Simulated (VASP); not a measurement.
# Sc6F17 (a cell with a defect) in VASP: further runs

The runs below take Sc6F17 (a cell with a defect) through single point, with PBEsol.

All numbers are computed with VASP 6.6.1; they aren't measurements. Logs are shortened: lines on timing, memory, paths and dates and some standing lists are left out, and cuts for length are marked.

## (1) Starting point

The cell holds a defect, 23 atoms: a = 7.897 Å, b = 7.897 Å, c = 8.105 Å, α = 90.00°, β = 90.00°, γ = 60.00°.

## (2) Single point, PBEsol

File INCAR:

```
ALGO = Fast ; EDIFF = 1E-6
ENCUT = 520 ; GGA = PS
ISIF = 2 ; ISMEAR = 0
LASPH = True ; LCHARG = False
LREAL = Auto ; LWAVE = False
NBANDS = 110 ; NELM = 80
PREC = Accurate ; SIGMA = 0.1
```

File KPOINTS:

```
k-points
0
Gamma
  2 2 2
```

File POSCAR:

```
Sc6F17
1.0
    3.9482725800      6.8386087200      0.0000000000
   -3.9482725800      6.8386087200      0.0000000000
    0.0000000000      0.0000000000      8.1052860000
F Sc
17 6
Direct
    0.1332720734      0.2345920790      0.0011554188
    0.5453594424      0.2108399853      0.0011591201
    0.7587373657      0.8017351569      0.0011536916
    0.2220553188      0.5679805234      0.0011589967
    0.4453488029      0.7624287346      0.0011567760
    0.5380570936      0.4736116951      0.2495044592
    0.4658311011      0.0098833509      0.2499366463
   -0.0018628962      0.5269210106      0.2514262914
    0.2090216487      0.2281915511      0.5011549253
    0.7982087065      0.4323616251      0.5011585032
    0.5710373608      0.2080950941      0.5011565292
    0.7757813983      0.7957673538      0.5011556656
    0.2307682849      0.5674246259      0.5011519643
    0.4369572772      0.7751436544      0.5011582565
    0.5380529093      0.4736148558      0.7528088460
    0.4658319732      0.0098832099      0.7523739446
   -0.0018578226      0.5269245645      0.7508835592
    0.5092002296      0.4826969936      0.0011561591
    0.4669694084      0.0046383604      0.0011544318
   -0.0101326259      0.5248474084      0.0011556656
    0.5197302795      0.4865355096      0.5011560357
    0.4877132147      0.0027669600      0.5011555422
    0.0029269116      0.5156703858      0.5011557890
```

Potentials or basis: VASP PAW PBE potentials, release 64 (F, Sc_sv).

The run is started by

```bash
cat potpaw_PBE.64/F/POTCAR potpaw_PBE.64/Sc_sv/POTCAR > POTCAR
mpirun -np 1 vasp_std > vasp.out
```

OUTCAR:

```text
EDIFF = 1E-6
   ENCUT = 520
   GGA = PS
   ISIF = 2
   ISMEAR = 0
   LASPH = True
   LREAL = Auto
   NELM = 80
   PREC = Accurate

 ion  position               nearest neighbor table
   1  0.133  0.235  0.001-  20 1.98  19 2.34
   2  0.545  0.211  0.001-  19 2.01  18 2.02
   3  0.759  0.802  0.001-  20 2.03  19 2.05
   4  0.222  0.568  0.001-  18 2.02  20 2.03
   5  0.445  0.762  0.001-  19 2.00  18 2.00
   6  0.538  0.474  0.250-  18 2.02  21 2.04
[... 9 lines left out ...]
  16  0.466  0.010  0.752-  19 2.02  22 2.04
  17  0.998  0.527  0.751-  23 2.03  20 2.03
  18  0.509  0.483  0.001-   5 2.00   4 2.02   2 2.02  15 2.02   6 2.02
  19  0.467  0.005  0.001-   5 2.00   2 2.01  16 2.02   7 2.02   3 2.05   1 2.34
  20  0.990  0.525  0.001-   1 1.98   4 2.03   8 2.03  17 2.03   3 2.03
  21  0.520  0.487  0.501-  10 2.02  11 2.03  14 2.03  13 2.04   6 2.04  15 2.04
  22  0.488  0.003  0.501-   9 2.02  14 2.03  12 2.03  11 2.03  16 2.04   7 2.04
  23  0.003  0.516  0.501-  17 2.03   8 2.03   9 2.03  10 2.03  13 2.03  12 2.04

  LATTYP: Found a hexagonal cell.
 ALAT       =     7.8965451681
 C/A-ratio  =     1.0264344504

  Lattice vectors:

 A1 = (   3.9482725800,  -6.8386087200,   0.0000000000)
 A2 = (   3.9482725800,   6.8386087200,   0.0000000000)
 A3 = (   0.0000000000,   0.0000000000,   8.1052860000)

Analysis of symmetry for initial positions (statically):
=====================================================================
 Subroutine PRICEL returns:
 Original cell was already a primitive cell.

 Routine SETGRP: Setting up the symmetry group for a
 hexagonal supercell.

 Subroutine GETGRP returns: Found  2 space group operations
 (whereof  1 operations were pure point group operations)
 out of a pool of 24 trial point group operations.

The static configuration has the point symmetry C_1 .
 The point group associated with its full space group is C_1h.

Analysis of symmetry for dynamics (positions and initial velocities):
=====================================================================
 Subroutine PRICEL returns:
 Original cell was already a primitive cell.

 Routine SETGRP: Setting up the symmetry group for a
 hexagonal supercell.

 Subroutine GETGRP returns: Found  2 space group operations
 (whereof  1 operations were pure point group operations)
 out of a pool of 24 trial point group operations.

The dynamic configuration has the point symmetry C_1 .
 The point group associated with its full space group is C_1h.

[... 129 lines left out ...]
   ISIF   =      2    stress and relaxation
   ISYM   =      2    0-nonsym 1-usesym 2-fastsym
   POTIM  = 0.5000    time-step for ionic-motion
   TEBEG  =    0.0;   TEEND  =   0.0 temperature during run
   PSTRESS=    0.0 pullay stress
   NELECT =     185.0000    total number of electrons
   NUPDOWN=      -1.0000    fix difference up-down
   EMIN   =  10.00;   EMAX   =-10.00  energy-range for DOS
   EFERMI =   0.00;   METHOD = LEGACY
   ISMEAR =     0;   SIGMA  =   0.10  broadening in eV -4-tet -1-fermi 0-gaus
   EFERMI_NEDOS =   21; number of points for ismear=-14 and -15
   IALGO  =     68    algorithm
   IMIX   =      4    mixing-type and parameters
     AMIX     =   0.40;   BMIX     =  1.00
     AMIX_MAG =   1.60;   BMIX_MAG =  1.00
  volume/ion in A,a.u.               =      19.03       128.42
  Fermi-wavevector in a.u.,A,eV,Ry     =   1.228592  2.321702 20.537153  1.509438
  Thomas-Fermi vector in A             =   2.363512
   LORBIT       =      0    0 simple, 1 ext, 2 COOP (PROOUT), +10 PAW based schemes
   GGA     = PS    functional components
   LHFCALC =     F    Hartree Fock is set to
   AEXX    =    0.0000 exact exchange contribution
   IVDW    =     0    specifies the selected vdW correction
   LEPSILON=     F    determine dielectric tensor
   LRPA    =     F    only Hartree local field effects (RPA)
 non-spin polarized calculation
 RMM-DIIS sequential band-by-band and
 Gauss-broadening in eV      SIGMA  =   0.10
  energy-cutoff  :      520.00
  volume of cell :      437.70
 maximum number of plane-waves:     11862
 NGX is ok and might be reduce to    60
   NGX = 29   NGY = 29   NGZ = 31

 number of electron     184.9999956 magnetization

 Free energy of the ion-electron system (eV)
  ---------------------------------------------------
  ext. energy  EPLUGINS =         0.00000000
  ---------------------------------------------------
  free energy    TOTEN  =      -160.61271003 eV

  energy without entropy =     -160.58385023  energy(sigma->0) =     -160.59828013

 E-fermi :   1.7670     XC(G=0):  -7.5238

 val. band max:        1.6883101426   @ k =   0.0000   0.5000   0.0000
 cond. band min:       1.8497548433   @ k =   0.0000   0.0000   0.0000
 fundamental gap:      0.1614447007
 Fermi energy:         1.7669684384

 k-point     1 :       0.0000    0.0000    0.0000
  band No.  band energies     occupation
      1     -50.3208      2.00000
      2     -50.2089      2.00000
      3     -50.2006      2.00000
      4     -50.1939      2.00000
      5     -49.8606      2.00000
      6     -49.7668      2.00000
[... 845 lines left out ...]
    103       2.6338      0.00000
    104       2.6546      0.00000
 [bands above 104 left out]

------------------------ aborting loop because EDIFF is reached ----------------------------------------

  FORCE on cell =-STRESS in cart. coord.  units (eV):
  Direction    XX          YY          ZZ          XY          YZ          ZX
  --------------------------------------------------------------------------------------
  -------------------------------------------------------------------------------------
  Total       -5.9528931     -3.4732559     -5.4579312     -0.8273566      0.0000000      0.0000000
  in kB      -21.7904122    -12.7137638    -19.9786166     -3.0285174      0.0000000      0.0000000
  external PRESSURE =     -18.1609309 kB  Pullay stress =       0.0000000 kB

 VOLUME and BASIS-vectors are now :
 -----------------------------------------------------------------------------
  energy-cutoff  :      520.00
  volume of cell :      437.70
      direct lattice vectors                 reciprocal lattice vectors
     3.948272580  6.838608720  0.000000000     0.126637660  0.073114287  0.000000000
    -3.948272580  6.838608720  0.000000000    -0.126637660  0.073114287  0.000000000
     0.000000000  0.000000000  8.105286000     0.000000000  0.000000000  0.123376276

 POSITION                                       TOTAL-FORCE (eV/Angst)
 -----------------------------------------------------------------------------------
     -0.40004      2.51568      0.00936         0.955655      0.616976      0.000000
      1.32077      5.17135      0.00939         0.033570      0.049362      0.000000
     -0.16977     10.67146      0.00935        -0.114951     -0.120212      0.000000
     -1.36581      5.40275      0.00939        -0.029550     -0.113110      0.000000
     -1.25192      8.25952      0.00938        -0.198870     -0.080723      0.000000
      0.25445      6.91841      2.02231        -0.041955     -0.018918      0.025946
[... 15 lines left out ...]
      1.91470      3.35420      4.06201         0.003938      0.004755      0.000000
     -2.02445      3.54648      4.06201        -0.007414     -0.014442      0.000000
 -----------------------------------------------------------------------------------
    total drift:                               -0.006410      0.006692     -0.497195

  FREE ENERGIE OF THE ION-ELECTRON SYSTEM (eV)
  ---------------------------------------------------
  free  energy   TOTEN  =      -160.6127100343 eV

  energy  without entropy=     -160.5838502286  energy(sigma->0) =     -160.59828013
```

OSZICAR:

```text
N       E                     dE             d eps       ncg     rms          rms(c)
DAV:   1     0.389307392667E+04    0.38931E+04   -0.84421E+04  1832   0.168E+03
DAV:   2     0.799877938967E+03   -0.30932E+04   -0.30284E+04  1840   0.586E+02
DAV:   3    -0.916591824110E+02   -0.89154E+03   -0.86258E+03  2876   0.301E+02
[... 13 lines left out ...]
RMM:  57    -0.160612706219E+03   -0.16914E-05   -0.16421E-05  1293   0.401E-03    0.741E-03
RMM:  58    -0.160612707529E+03   -0.13099E-05   -0.13507E-05  1184   0.188E-03    0.746E-03
RMM:  59    -0.160612708509E+03   -0.98021E-06   -0.11509E-05  1200   0.229E-03    0.715E-03
RMM:  60    -0.160612709436E+03   -0.92617E-06   -0.10105E-05  1056   0.161E-03    0.707E-03
RMM:  61    -0.160612710034E+03   -0.59880E-06   -0.83213E-06  1182   0.199E-03
   1 F= -.16061271E+03 E0= -.16059828E+03  d E =-.288598E-01
```

stdout:

```text
POSCAR found type information on POSCAR F Sc
 POSCAR found :  2 types and      23 ions
 scaLAPACK will be used
 -----------------------------------------------------------------------------
|                                                                             |
|                                                                             |
|     You enforced a specific xc type in the INCAR file but a different       |
|     I HOPE YOU KNOW WHAT YOU ARE DOING!                                     |
|                                                                             |
 -----------------------------------------------------------------------------

 LDA part: xc-table for (Slater+PW92), standard interpolation
 POSCAR, INCAR and KPOINTS ok, starting setup
 FFT: planning ... GRIDC
 FFT: planning ... GRID_SOFT
 FFT: planning ... GRID
 WAVECAR not read
 entering main loop
WARNING in EDDRMM: call to ZHEGV failed, returncode =   8  4      5
WARNING in EDDRMM: call to ZHEGV failed, returncode =   8  4      5
```

It took 30 min on 1 thread of Intel Xeon Platinum 8259CL at 2.50GHz (Skylake/Cascade Lake), shared host; peak memory 0.62 GiB.

Results:

- Free energy: -160.6127 eV
- Pressure: -1.8 GPa
- Largest force: 1.138 eV/Å
- Band gap on the k mesh: none (metal or under the smearing width)

Forces in eV/Å, atoms in the order of the input:
```
F    0.956  0.617  0.000
F    0.034  0.049  0.000
F   -0.115 -0.120  0.000
F   -0.030 -0.113  0.000
F   -0.199 -0.081  0.000
F   -0.042 -0.019  0.026
F   -0.002  0.010  0.035
F   -0.034 -0.055 -0.006
F   -0.004 -0.020  0.000
F    0.012 -0.030  0.000
F    0.015  0.012  0.000
F    0.001  0.019  0.000
F   -0.031 -0.007  0.000
F   -0.025 -0.014  0.000
F   -0.042 -0.019 -0.026
F   -0.002  0.010 -0.035
F   -0.034 -0.055  0.006
Sc  -0.028  0.093  0.000
Sc  -0.314 -0.078  0.000
Sc  -0.089 -0.179  0.000
Sc  -0.023 -0.009  0.000
Sc   0.004  0.005  0.000
Sc  -0.007 -0.014  0.000
```

Stress tensor (GPa, compression positive):
```
-2.18 -0.30  0.00
-0.30 -1.27  0.00
 0.00  0.00 -2.00
```

Levels at points of the mesh, in eV from the Fermi level:
| k point | band 88 | band 89 | band 90 | band 91 | band 92 | band 93 | band 94 | band 95 | band 96 | band 97 |
| --- | --- | --- | --- | --- | --- | --- | --- | --- | --- | --- |
| (0.00, 0.00, 0.00) | -6.50 | -6.41 | -6.24 | -6.17 | -6.00 | -0.09 | 0.08 | 0.14 | 0.26 | 0.30 |
| (0.50, 0.00, 0.00) | -6.37 | -6.35 | -6.31 | -6.17 | -6.10 | 0.09 | 0.10 | 0.33 | 0.39 | 0.53 |
| (0.50, 0.50, 0.00) | -6.38 | -6.38 | -6.37 | -6.33 | -6.00 | 0.13 | 0.34 | 0.36 | 0.46 | 0.53 |
| (0.00, 0.50, 0.00) | -6.38 | -6.36 | -6.34 | -6.24 | -6.09 | -0.08 | 0.25 | 0.34 | 0.44 | 0.54 |
| (0.00, 0.00, 0.50) | -6.43 | -6.38 | -6.35 | -6.31 | -6.12 | -0.08 | 0.30 | 0.45 | 0.46 | 0.47 |
| (0.50, 0.00, 0.50) | -6.39 | -6.39 | -6.34 | -6.32 | -6.13 | 0.09 | 0.45 | 0.49 | 0.51 | 0.53 |
| (0.50, 0.50, 0.50) | -6.39 | -6.37 | -6.36 | -6.32 | -6.12 | 0.30 | 0.48 | 0.51 | 0.54 | 0.60 |
| (0.00, 0.50, 0.50) | -6.37 | -6.36 | -6.36 | -6.32 | -6.13 | -0.08 | 0.48 | 0.54 | 0.57 | 0.58 |

Caveat: the k mesh is coarse (spacing up to 0.46 Å⁻¹), so the values aren't converged; the PAW data sets were made with another functional, which shifts forces and pressure a little; an odd number of electrons without spin polarisation forces a metal; a magnetic or distorted state may lie lower.

## (3) Single point, PBEsol

File INCAR:

```
  ALGO = Fast
  EDIFF = 1E-6
  ENCUT = 520
  GGA = PS
  ISIF = 2
  ISMEAR = 0
  LASPH = True
  LCHARG = False
  LREAL = Auto
  LWAVE = False
  NBANDS = 110
  NELM = 100
  PREC = Accurate
  SIGMA = 0.1
```

KPOINTS is that of step 2.

File POSCAR:

```
Sc6F17
1.0
    3.9482725800      6.8386087200      0.0000000000
   -3.9482725800      6.8386087200      0.0000000000
    0.0000000000      0.0000000000      8.1052860000
F Sc
17 6
Direct
   -0.0000060763      0.2896000684      0.0011928018
    0.5367989627      0.2126784837      0.0011968733
    0.7746064282      0.8011775420      0.0011941590
    0.2253794223      0.5757845607      0.0011993408
    0.4631886386      0.7494834617      0.0011978603
    0.5399527948      0.4721337690      0.2481110475
    0.4600388186      0.0120874768      0.2481114177
   -0.0000109828      0.5301596064      0.2509116890
    0.2040609251      0.2305451654      0.5011955161
    0.7959291638      0.4346108984      0.5011983538
    0.5669872161      0.2096580370      0.5011977369
    0.7715603634      0.7980476431      0.5011957629
    0.2284290026      0.5696131465      0.5011929252
    0.4330037084      0.7766499417      0.5011958862
    0.5399484341      0.4721344738      0.7542822055
    0.4600374647      0.0120894155      0.7542813418
   -0.0000044484      0.5301608220      0.7514786030
    0.5094556950      0.4757356320      0.0011974901
    0.4905268564     -0.0148017296      0.0011962564
   -0.0000096466      0.5278718402      0.0011951460
    0.5177698762      0.4872615975      0.5011962564
    0.4822201696      0.0050337642      0.5011960096
   -0.0000061892      0.5187426962      0.5011951460
```

Potentials or basis: VASP PAW PBE potentials, release 64 (F, Sc_sv).

The run is started by

```bash
cat potpaw_PBE.64/F/POTCAR potpaw_PBE.64/Sc_sv/POTCAR > POTCAR
mpirun -np 1 vasp_std > vasp.out
```

It took 36 min on 1 thread of Intel Xeon Platinum 8259CL at 2.50GHz (Skylake/Cascade Lake), shared host; peak memory 0.62 GiB.

The run converged. Its results:

```
Free energy            : -159.9348 eV
Pressure               : -0.5 GPa
Largest force          : 0.188 eV/Å
Band gap on the k mesh : none (metal or under the smearing width)
```

Forces in eV/Å, atoms in the order of the input:
```
F    0.094 -0.163  0.000
F    0.022 -0.003  0.000
F   -0.006  0.029  0.000
F   -0.022  0.019  0.000
F   -0.008 -0.020  0.000
F    0.009  0.008  0.015
F   -0.012 -0.004  0.015
F   -0.001  0.002  0.004
F   -0.002 -0.024  0.000
F    0.022 -0.011  0.000
F    0.021  0.008  0.000
F   -0.001  0.024  0.000
F   -0.021  0.013  0.000
F   -0.018 -0.014  0.000
F    0.009  0.008 -0.015
F   -0.012 -0.004 -0.015
F   -0.001  0.002 -0.004
Sc   0.052  0.053  0.000
Sc  -0.072 -0.018  0.000
Sc  -0.047  0.082  0.000
Sc  -0.001 -0.001  0.000
Sc   0.001  0.001  0.000
Sc  -0.006  0.011  0.000
```

Stress tensor (GPa, compression positive):
```
-0.25 -0.56  0.00
-0.56  0.40  0.00
 0.00  0.00 -1.65
```

Levels at points of the mesh, in eV from the Fermi level:
| k point | band 90 | band 91 | band 92 | band 93 | band 94 | band 95 |
| --- | --- | --- | --- | --- | --- | --- |
| (0.00, 0.00, 0.00) | -6.60 | -6.48 | -6.27 | 0.00 | 0.06 | 0.06 |
| (0.50, 0.00, 0.00) | -6.57 | -6.48 | -6.30 | -0.15 | 0.00 | 0.16 |
| (0.50, 0.50, 0.00) | -6.60 | -6.58 | -6.28 | 0.07 | 0.15 | 0.22 |
| (0.00, 0.50, 0.00) | -6.60 | -6.58 | -6.28 | 0.07 | 0.15 | 0.22 |
| (0.00, 0.00, 0.50) | -6.64 | -6.62 | -6.33 | 0.09 | 0.12 | 0.34 |
| (0.50, 0.00, 0.50) | -6.61 | -6.57 | -6.33 | -0.15 | 0.35 | 0.35 |
| (0.50, 0.50, 0.50) | -6.60 | -6.58 | -6.33 | 0.13 | 0.33 | 0.39 |
| (0.00, 0.50, 0.50) | -6.60 | -6.58 | -6.33 | 0.13 | 0.33 | 0.38 |

Caveat: the k mesh is coarse (spacing up to 0.46 Å⁻¹), so the values aren't converged; the PAW data sets were made with another functional, which shifts forces and pressure a little; an odd number of electrons without spin polarisation forces a metal; a magnetic or distorted state may lie lower.
